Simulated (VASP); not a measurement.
# BaNa (Cmmm) in VASP: single point with PBEsol

Aim: the single point of BaNa with PBEsol.

Program: VASP 6.6.1. These are calculated values, not measurements. Logs are shortened: lines on timing, memory, paths and dates and some standing lists are left out, and cuts for length are marked.

## (1) The cell of the first run

The typed cell holds 2 atoms: a = 4.561 Å, b = 4.561 Å, c = 4.714 Å, α = 90.00°, β = 90.00°, γ = 89.96°.

## (2) Single point, PBEsol

INCAR

```
SYSTEM = BaNa
ALGO     = Normal         ! electronic algorithm
EDIFF    = 1E-6           ! SCF threshold, eV
ENCUT    = 520            ! plane-wave cutoff, eV
GGA      = PS             ! functional
ISIF     = 2              ! what is computed and relaxed
ISMEAR   = 0              ! smearing method
LASPH    = .True.         ! aspherical terms in the spheres
LCHARG   = .False.        ! write CHGCAR
LREAL    = .False.        ! projectors in reciprocal space
LWAVE    = .False.        ! write WAVECAR
NBANDS   = 16             ! bands
NELM     = 100            ! most SCF steps
PREC     = Accurate       ! precision mode
SIGMA    = 0.1            ! smearing width, eV
```

KPOINTS

```
k-points
0
Gamma
  10 10 10
  0 0 0
```

POSCAR

```
BaNa
1.0
    3.2263216496     -3.2239221796      0.0000000000
    3.2263216496      3.2239221796      0.0000000000
    0.0000000000      0.0000000000      4.7141112408
Na Ba
1 1
Direct
    0.0000000000      0.0000000000      0.0000000000
    0.5000000000      0.5000000000      0.5000000000
```

Potentials or basis: VASP PAW PBE potentials, release 64 (Na_pv, Ba_sv).

Launch:

```
$ cat potpaw_PBE.64/Na_pv/POTCAR potpaw_PBE.64/Ba_sv/POTCAR > POTCAR
$ mpirun -np 1 vasp_std > vasp.out
```

OUTCAR:

```text
SYSTEM = BaNa
   EDIFF = 1E-6
   ENCUT = 520
   GGA = PS
   ISIF = 2
   ISMEAR = 0
   LASPH = .True.
   LREAL = .False.
   NELM = 100
   PREC = Accurate

 ion  position               nearest neighbor table
   1  0.000  0.000  0.000-
   2  0.500  0.500  0.500-

  LATTYP: Found a base centered orthorhombic cell.
 ALAT       =     6.4478443592
 B/A-ratio  =     1.0007442704
 C/A-ratio  =     0.7311143040

  Lattice vectors:

 A1 = (  -3.2263216496,  -3.2239221796,   0.0000000000)
 A2 = (   3.2263216496,  -3.2239221796,   0.0000000000)
 A3 = (   0.0000000000,   0.0000000000,   4.7141112408)

Analysis of symmetry for initial positions (statically):
=====================================================================
 Subroutine PRICEL returns:
 Original cell was already a primitive cell.

 Routine SETGRP: Setting up the symmetry group for a
 base centered orthorhombic supercell.

 Subroutine GETGRP returns: Found  8 space group operations
 (whereof  8 operations were pure point group operations)
 out of a pool of  8 trial point group operations.

The static configuration has the point symmetry D_2h.

Analysis of symmetry for dynamics (positions and initial velocities):
=====================================================================
 Subroutine PRICEL returns:
 Original cell was already a primitive cell.

 Routine SETGRP: Setting up the symmetry group for a
 base centered orthorhombic supercell.

 Subroutine GETGRP returns: Found  8 space group operations
 (whereof  8 operations were pure point group operations)
 out of a pool of  8 trial point group operations.

The dynamic configuration has the point symmetry D_2h.

 Subroutine INISYM returns: Found  8 space group operations
 (whereof  8 operations are pure point group operations),
 and found     1 'primitive' translations

----------------------------------------------------------------------------------------

                                     Primitive cell

  volume of cell :      98.0668

  direct lattice vectors                    reciprocal lattice vectors
     3.226321650 -3.223922180  0.000000000     0.154975249 -0.155090592  0.000000000
     3.226321650  3.223922180  0.000000000     0.154975249  0.155090592  0.000000000
     0.000000000  0.000000000  4.714111241     0.000000000  0.000000000  0.212129063

  length of vectors
[... 81 lines left out ...]
   NELM   =    100;   NELMIN=  2; NELMDL= -5     # of ELM steps
   EDIFF  = 0.1E-05   stopping-criterion for ELM
   LREAL  =      F    real-space projection
   EDIFFG = 0.1E-04   stopping-criterion for IOM
   NSW    =      0    number of steps for IOM
   IBRION =     -1    ionic relax: 0-MD 1-quasi-New 2-CG
   NFREE  =      0    steps in history (QN), initial steepest desc. (CG)
   ISIF   =      2    stress and relaxation
   ISYM   =      2    0-nonsym 1-usesym 2-fastsym
   POTIM  = 0.5000    time-step for ionic-motion
   TEBEG  =    0.0;   TEEND  =   0.0 temperature during run
   PSTRESS=    0.0 pullay stress
   NELECT =      17.0000    total number of electrons
   NUPDOWN=      -1.0000    fix difference up-down
   EMIN   =  10.00;   EMAX   =-10.00  energy-range for DOS
   EFERMI =   0.00;   METHOD = LEGACY
   ISMEAR =     0;   SIGMA  =   0.10  broadening in eV -4-tet -1-fermi 0-gaus
   EFERMI_NEDOS =   21; number of points for ismear=-14 and -15
   IALGO  =     38    algorithm
   IMIX   =      4    mixing-type and parameters
     AMIX     =   0.40;   BMIX     =  1.00
     AMIX_MAG =   1.60;   BMIX_MAG =  1.00
  volume/ion in A,a.u.               =      49.03       330.89
  Fermi-wavevector in a.u.,A,eV,Ry     =   0.912817  1.724974 11.336853  0.833235
  Thomas-Fermi vector in A             =   2.037257
   LORBIT       =      0    0 simple, 1 ext, 2 COOP (PROOUT), +10 PAW based schemes
   GGA     = PS    functional components
   LHFCALC =     F    Hartree Fock is set to
   AEXX    =    0.0000 exact exchange contribution
   IVDW    =     0    specifies the selected vdW correction
   LEPSILON=     F    determine dielectric tensor
   LRPA    =     F    only Hartree local field effects (RPA)
 non-spin polarized calculation
 Gauss-broadening in eV      SIGMA  =   0.10
  energy-cutoff  :      520.00
  volume of cell :       98.07
 maximum number of plane-waves:      2664
 NGX is ok and might be reduce to    36
   NGX = 17   NGY = 17   NGZ = 17

 number of electron      17.0000000 magnetization

 Free energy of the ion-electron system (eV)
  ---------------------------------------------------
  ext. energy  EPLUGINS =         0.00000000
  ---------------------------------------------------
  free energy    TOTEN  =        -3.50811300 eV

  energy without entropy =       -3.49556431  energy(sigma->0) =       -3.50183866

 E-fermi :   1.2201     XC(G=0):  -7.2043

 val. band max:        1.2193756088   @ k =   0.3000   0.0000   0.3000
 cond. band min:       1.2208954082   @ k =   0.5000   0.1000   0.4000
 fundamental gap:      0.0015197994
 Fermi energy:         1.2201201414

 k-point     1 :       0.0000    0.0000    0.0000
  band No.  band energies     occupation
      1     -27.9081      2.00000
      2     -23.1218      2.00000
      3     -23.1216      2.00000
      4     -23.1211      2.00000
      5     -12.9981      2.00000
      6     -12.9686      2.00000
[... 433 lines left out ...]
      3     -23.1230      2.00000
      4     -23.1207      2.00000
      5     -13.1398      2.00000
      6     -13.0839      2.00000
[... 8 lines left out ...]
     15       5.8130      0.00000
     16       7.5253      0.00000

 [... further k-points ...]

------------------------ aborting loop because EDIFF is reached ----------------------------------------

  FORCE on cell =-STRESS in cart. coord.  units (eV):
  Direction    XX          YY          ZZ          XY          YZ          ZX
  --------------------------------------------------------------------------------------
  -------------------------------------------------------------------------------------
  Total        0.0487570      0.0547969     -0.0278109     -0.0000000      0.0000000      0.0000000
  in kB        0.7965731      0.8952504     -0.4543635     -0.0000000      0.0000000      0.0000000
  external PRESSURE =       0.4124867 kB  Pullay stress =       0.0000000 kB

 VOLUME and BASIS-vectors are now :
 -----------------------------------------------------------------------------
  energy-cutoff  :      520.00
  volume of cell :       98.07
      direct lattice vectors                 reciprocal lattice vectors
     3.226321650 -3.223922180  0.000000000     0.154975249 -0.155090592  0.000000000
     3.226321650  3.223922180  0.000000000     0.154975249  0.155090592  0.000000000
     0.000000000  0.000000000  4.714111241     0.000000000  0.000000000  0.212129063

 POSITION                                       TOTAL-FORCE (eV/Angst)
 -----------------------------------------------------------------------------------
      0.00000      0.00000      0.00000         0.000000     -0.000000      0.000000
      3.22632      0.00000      2.35706        -0.000000      0.000000      0.000000
 -----------------------------------------------------------------------------------
    total drift:                                0.000000      0.000000      0.000000

  FREE ENERGIE OF THE ION-ELECTRON SYSTEM (eV)
  ---------------------------------------------------
  free  energy   TOTEN  =        -3.5081129986 eV

  energy  without entropy=       -3.4955643148  energy(sigma->0) =       -3.50183866
```

stdout:

```text
POSCAR found type information on POSCAR NaBa
 POSCAR found :  2 types and       2 ions
 scaLAPACK will be used
 -----------------------------------------------------------------------------
|                                                                             |
|                                                                             |
|     You enforced a specific xc type in the INCAR file but a different       |
|     I HOPE YOU KNOW WHAT YOU ARE DOING!                                     |
|                                                                             |
 -----------------------------------------------------------------------------

 LDA part: xc-table for (Slater+PW92), standard interpolation
 POSCAR, INCAR and KPOINTS ok, starting setup
 FFT: planning ... GRIDC
 FFT: planning ... GRID_SOFT
 FFT: planning ... GRID
 WAVECAR not read
 entering main loop
```

It took 1.8 min on 1 thread of AMD EPYC 9R45 (Zen 5), shared host; peak memory 0.38 GiB.

What came out:

| Quantity | Value |
| --- | --- |
| Free energy | -3.5081 eV |
| Pressure | 0.0 GPa |
| Band gap on the k mesh | zero (an odd number of electrons rules out a gap without spin polarisation) |

Stress tensor (GPa, compression positive):
```
 0.08  0.00  0.00
 0.00  0.09  0.00
 0.00  0.00 -0.05
```

Caveat: the PAW data sets were made with another functional, which shifts forces and pressure a little; spin-orbit coupling is left out, which moves the levels of the heavy elements.
